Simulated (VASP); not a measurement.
# CaZn3: equation of state with PBE

Crystal: CaZn3.

```
CELL_PARAMETERS angstrom
4.33484 0.00000 0.00000
0.00000 4.33484 0.00000
0.00000 0.00000 4.33484
ATOMIC_POSITIONS crystal
Zn 0.00000 0.50000 0.50000
Zn 0.50000 0.00000 0.50000
Zn 0.50000 0.50000 0.00000
Ca 0.00000 0.00000 0.00000
```

The cell comes from a database or a generator and needn't be the stable form of this composition.

```
Program             : VASP 6.6.1
Task                : equation of state
Functional          : PBE
Potentials or basis : VASP PAW PBE potentials, release 64 (Zn, Ca_sv)
Cutoff              : 520 eV
k mesh              : 6 × 6 × 6
Occupations         : fermi-dirac, width 0.05 eV
Spin                : no spin polarisation
```

```yaml
Equilibrium_volume: 20.42 Å³/atom
Bulk_modulus: 40 GPa
Pressure_derivative_of_the_bulk_modulus: 5.3
```

Energy against volume, from the lowest point:
```csv
volume (Å³/atom),energy (meV/atom)
19.142,11.62
19.549,5.17
19.956,1.40
20.364,0.00
20.771,0.70
21.178,3.23
21.586,7.39
```

All runs of the series together: 3.9 min on 1 thread of Intel(R) Xeon(R) Platinum 8488C (Sapphire Rapids), with other jobs on the host.
